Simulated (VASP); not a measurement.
# Rb2LiVO4 (Cmc2_1) in VASP: single point with PBEsol

Aim: the single point of Rb2LiVO4 with PBEsol.

All numbers are computed with VASP 6.6.1; they aren't measurements. Logs are shortened: lines on timing, memory, paths and dates and some standing lists are left out, and cuts for length are marked.

### 1 The cell of the first run

Symmetry: Cmc2_1, No. 36, orthorhombic system. Conventional cell: a = 5.838 Å, b = 11.665 Å, c = 7.821 Å, α = 90.00°, β = 90.00°, γ = 90.00°. Within 4.1 Å of Rb (site symmetry m) lie 10 O at 2.83 to 3.56 Å and 3 Li at 3.16 to 3.57 Å and 4 V at 3.47 to 3.81 Å and 5 Rb at 3.67 to 4.10 Å. Rb (site symmetry m) has 8 O at 2.86 to 3.23 Å and 2 Li at 3.14 to 3.65 Å and 3 V at 3.63 to 3.72 Å and 2 Rb at 3.67 Å within 3.8 Å. Within 2.6 Å of Li (site symmetry m) lie 4 O at 1.87 to 2.02 Å and 1 V at 2.54 Å. Within 2.3 Å of V (site symmetry m) lie 4 O at 1.71 to 1.72 Å. O (site symmetry 1) has 1 V at 1.71 Å and 1 Li at 1.87 Å within 2.3 Å. O (site symmetry m) has 1 V at 1.71 Å and 1 Li at 2.02 Å within 2.3 Å. O (site symmetry m) has 1 V at 1.72 Å and 1 Li at 2.00 Å within 2.3 Å.

### 2 Single point, PBEsol

Contents of INCAR:

```
PREC = Accurate
ENCUT = 520
EDIFF = 1E-7
ISMEAR = 0
SIGMA = 0.02
LREAL = Auto
LASPH = T
NELM = 80
ALGO = Normal
ISIF = 2
LWAVE = F
LCHARG = F
GGA = PS
NBANDS = 72
```

Contents of KPOINTS:

```
Automatic mesh
0
Gamma
  4 4 4
```

Contents of POSCAR:

```
Rb2LiVO4
1.0
    2.9188783884     -5.8325610078      0.0000000000
    2.9188783884      5.8325610078      0.0000000000
    0.0000000000      0.0000000000      7.8211543196
Rb Li V O
4 2 2 8
Direct
    0.6042064936      0.3957935064      0.9514174502
    0.3957935064      0.6042064936      0.4514174502
    0.0624085440      0.9375914560      0.5888301421
    0.9375914560      0.0624085440      0.0888301421
    0.2007910888      0.7992089112      0.1708759997
    0.7992089112      0.2007910888      0.6708759997
    0.6900189510      0.3099810490      0.3893638146
    0.3099810490      0.6900189510      0.8893638146
    0.4054389139      0.1164249652      0.2825575108
    0.5945610861      0.8835750348      0.7825575108
    0.8835750348      0.5945610861      0.2825575108
    0.1164249652      0.4054389139      0.7825575108
    0.6342189849      0.3657810151      0.5920425830
    0.3657810151      0.6342189849      0.0920425830
    0.8359465051      0.1640534949      0.4210549888
    0.1640534949      0.8359465051      0.9210549888
```

Potentials or basis: VASP PAW PBE potentials, release 64 (Rb_sv, Li_sv, V_sv, O).

On the command line:

```
$ cat potpaw_PBE.64/Rb_sv/POTCAR potpaw_PBE.64/Li_sv/POTCAR potpaw_PBE.64/V_sv/POTCAR potpaw_PBE.64/O/POTCAR > POTCAR
$ mpirun -np 1 vasp_std > vasp.out
```

OUTCAR:

```text
PREC = Accurate
   ENCUT = 520
   EDIFF = 1E-7
   ISMEAR = 0
   LREAL = Auto
   LASPH = T
   NELM = 80
   ISIF = 2
   GGA = PS

 ion  position               nearest neighbor table
   1  0.604  0.396  0.951-  13 2.83  11 2.98   9 2.98  14 2.99  16 3.01  16 3.01   6 3.16   8 3.47
                            12 3.48  10 3.48  10 3.56  12 3.56   7 3.57   5 3.57   5 3.57   4 3.67
   2  0.396  0.604  0.451-  14 2.83  12 2.98  10 2.98  13 2.99  15 3.01  15 3.01   5 3.16   7 3.47
                             9 3.48  11 3.48  11 3.56   9 3.56   8 3.57   6 3.57   6 3.57   3 3.67
   3  0.062  0.938  0.589-  16 2.86  15 2.95   9 3.00  11 3.00  13 3.04  13 3.04   6 3.14  12 3.23
                            10 3.23   7 3.63   7 3.63   5 3.65   2 3.67   2 3.67   8 3.72   2 4.03
   4  0.938  0.062  0.089-  15 2.86  16 2.95  10 3.00  12 3.00  14 3.04  14 3.04   5 3.14   9 3.23
                            11 3.23   8 3.63   8 3.63   6 3.65   1 3.67   1 3.67   7 3.72   1 4.03
   5  0.201  0.799  0.171-   9 1.87  11 1.87  16 2.00  14 2.02   8 2.54   4 3.14   2 3.16   1 3.57
                             1 3.57   3 3.65   4 4.07   4 4.07
   6  0.799  0.201  0.671-  10 1.87  12 1.87  15 2.00  13 2.02   7 2.54   3 3.14   1 3.16   2 3.57
                             2 3.57   4 3.65   3 4.07   3 4.07
   7  0.690  0.310  0.389-   9 1.71  11 1.71  13 1.71  15 1.72   6 2.54   2 3.47   1 3.57   3 3.63
                             3 3.63   4 3.72   2 3.81   2 3.81
   8  0.310  0.690  0.889-  10 1.71  12 1.71  14 1.71  16 1.72   5 2.54   1 3.47   2 3.57   4 3.63
                             4 3.63   3 3.72   1 3.81   1 3.81
   9  0.405  0.116  0.283-   7 1.71   5 1.87   1 2.98   3 3.00   4 3.23   2 3.48   2 3.56
  10  0.595  0.884  0.783-   8 1.71   6 1.87   2 2.98   4 3.00   3 3.23   1 3.48   1 3.56
  11  0.884  0.595  0.283-   7 1.71   5 1.87   1 2.98   3 3.00   4 3.23   2 3.48   2 3.56
  12  0.116  0.405  0.783-   8 1.71   6 1.87   2 2.98   4 3.00   3 3.23   1 3.48   1 3.56
  13  0.634  0.366  0.592-   7 1.71   6 2.02   1 2.83   2 2.99   3 3.04   3 3.04
  14  0.366  0.634  0.092-   8 1.71   5 2.02   2 2.83   1 2.99   4 3.04   4 3.04
  15  0.836  0.164  0.421-   7 1.72   6 2.00   4 2.86   3 2.95   2 3.01   2 3.01
  16  0.164  0.836  0.921-   8 1.72   5 2.00   3 2.86   4 2.95   1 3.01   1 3.01

  LATTYP: Found a base centered orthorhombic cell.
 ALAT       =     5.8377567768
 B/A-ratio  =     1.9982199433
 C/A-ratio  =     1.3397533708

  Lattice vectors:

 A1 = (   2.9188783884,  -5.8325610078,   0.0000000000)
 A2 = (   2.9188783884,   5.8325610078,   0.0000000000)
 A3 = (   0.0000000000,   0.0000000000,   7.8211543196)

Analysis of symmetry for initial positions (statically):
=====================================================================
 Subroutine PRICEL returns:
 Original cell was already a primitive cell.

 Routine SETGRP: Setting up the symmetry group for a
 base centered orthorhombic supercell.
[... 157 lines left out ...]
   NUPDOWN=      -1.0000    fix difference up-down
   EMIN   =  10.00;   EMAX   =-10.00  energy-range for DOS
   EFERMI =   0.00;   METHOD = LEGACY
   ISMEAR =     0;   SIGMA  =   0.02  broadening in eV -4-tet -1-fermi 0-gaus
   EFERMI_NEDOS =   21; number of points for ismear=-14 and -15
   IALGO  =     38    algorithm
   IMIX   =      4    mixing-type and parameters
     AMIX     =   0.40;   BMIX     =  1.00
     AMIX_MAG =   1.60;   BMIX_MAG =  1.00
  volume/ion in A,a.u.               =      16.64       112.32
  Fermi-wavevector in a.u.,A,eV,Ry     =   1.240991  2.345134 20.953784  1.540060
  Thomas-Fermi vector in A             =   2.375408
   LORBIT       =      0    0 simple, 1 ext, 2 COOP (PROOUT), +10 PAW based schemes
   GGA     = PS    functional components
   LHFCALC =     F    Hartree Fock is set to
   AEXX    =    0.0000 exact exchange contribution
   IVDW    =     0    specifies the selected vdW correction
   LEPSILON=     F    determine dielectric tensor
   LRPA    =     F    only Hartree local field effects (RPA)
 non-spin polarized calculation
 Gauss-broadening in eV      SIGMA  =   0.02
  energy-cutoff  :      520.00
  volume of cell :      266.30
 maximum number of plane-waves:      7203
 NGX is ok and might be reduce to    50
   NGX = 25   NGY = 25   NGZ = 29

 number of electron     116.0000031 magnetization

 Free energy of the ion-electron system (eV)
  ---------------------------------------------------
  ext. energy  EPLUGINS =         0.00000000
  ---------------------------------------------------
  free energy    TOTEN  =      -105.28741092 eV

  energy without entropy =     -105.28741092  energy(sigma->0) =     -105.28741092

 E-fermi :   0.2687     XC(G=0):  -9.2289

 val. band max:        0.0146802914   @ k =   0.5000   0.5000   0.0000
 cond. band min:       3.9887519284   @ k =   0.5000   0.0000   0.0000
 fundamental gap:      3.9740716370
 Fermi energy:         0.2687134105

 k-point     1 :       0.0000    0.0000    0.0000
  band No.  band energies     occupation
      1     -62.8482      2.00000
      2     -62.8482      2.00000
      3     -41.6109      2.00000
      4     -41.6107      2.00000
      5     -36.9809      2.00000
      6     -36.9807      2.00000
[... 1522 lines left out ...]
     69       6.7853      0.00000
     70       6.7853      0.00000
 [bands above 70 left out]

------------------------ aborting loop because EDIFF is reached ----------------------------------------

  FORCE on cell =-STRESS in cart. coord.  units (eV):
  Direction    XX          YY          ZZ          XY          YZ          ZX
  --------------------------------------------------------------------------------------
  -------------------------------------------------------------------------------------
  Total        0.7317525      0.5926442      0.7402365      0.0000000      0.0000000      0.0000000
  in kB        4.4024928      3.5655661      4.4535356      0.0000000      0.0000000      0.0000000
  external PRESSURE =       4.1405315 kB  Pullay stress =       0.0000000 kB

 VOLUME and BASIS-vectors are now :
 -----------------------------------------------------------------------------
  energy-cutoff  :      520.00
  volume of cell :      266.30
      direct lattice vectors                 reciprocal lattice vectors
     2.918878388 -5.832561008  0.000000000     0.171298675 -0.085725636  0.000000000
     2.918878388  5.832561008  0.000000000     0.171298675  0.085725636  0.000000000
     0.000000000  0.000000000  7.821154320     0.000000000  0.000000000  0.127858365

 POSITION                                       TOTAL-FORCE (eV/Angst)
 -----------------------------------------------------------------------------------
      2.91888     -1.21558      7.44118         0.000000      0.001067     -0.000036
      2.91888      1.21558      3.53061         0.000000     -0.001067     -0.000036
      2.91888      5.10456      4.60533         0.000000      0.004666      0.003580
      2.91888     -5.10456      0.69475         0.000000     -0.004666      0.003580
      2.91888      3.49031      1.33645         0.000000     -0.001590     -0.001975
      2.91888     -3.49031      5.24702         0.000000      0.001590     -0.001975
[... 8 lines left out ...]
      2.91888     -3.91886      3.29314         0.000000     -0.134283      0.011700
      2.91888      3.91886      7.20371         0.000000      0.134283      0.011700
 -----------------------------------------------------------------------------------
    total drift:                               -0.000001      0.000000     -0.032165

  FREE ENERGIE OF THE ION-ELECTRON SYSTEM (eV)
  ---------------------------------------------------
  free  energy   TOTEN  =      -105.2874109210 eV

  energy  without entropy=     -105.2874109210  energy(sigma->0) =     -105.28741092
```

Run time: 14 min. Hardware: 1 thread of Intel Xeon Platinum 8488C (Sapphire Rapids), shared host; peak memory 0.53 GiB.

What came out:

```yaml
Free_energy: -105.2874 eV
Largest_force: 0.147 eV/Å
Band_gap_on_the_k_mesh: 3.97 eV (least direct gap 4.02 eV)
```

Forces on the atoms (eV/Å):
```
Rb   0.000  0.001  0.000
Rb   0.000 -0.001  0.000
Rb   0.000  0.005  0.004
Rb   0.000 -0.005  0.004
Li   0.000 -0.002 -0.002
Li   0.000  0.002 -0.002
V    0.000 -0.002 -0.030
V    0.000  0.002 -0.030
O   -0.097  0.049 -0.058
O    0.097 -0.049 -0.058
O    0.097  0.049 -0.058
O   -0.097 -0.049 -0.058
O    0.000  0.062  0.133
O    0.000 -0.062  0.133
O    0.000 -0.134  0.012
O    0.000  0.134  0.012
```

Caveat: the cutoff is under 1.25 times the usual one of these potentials, so pressure, stress and relaxed cells hold a basis-set (Pulay) error; the PAW data sets were made with another functional, which shifts forces and pressure a little.
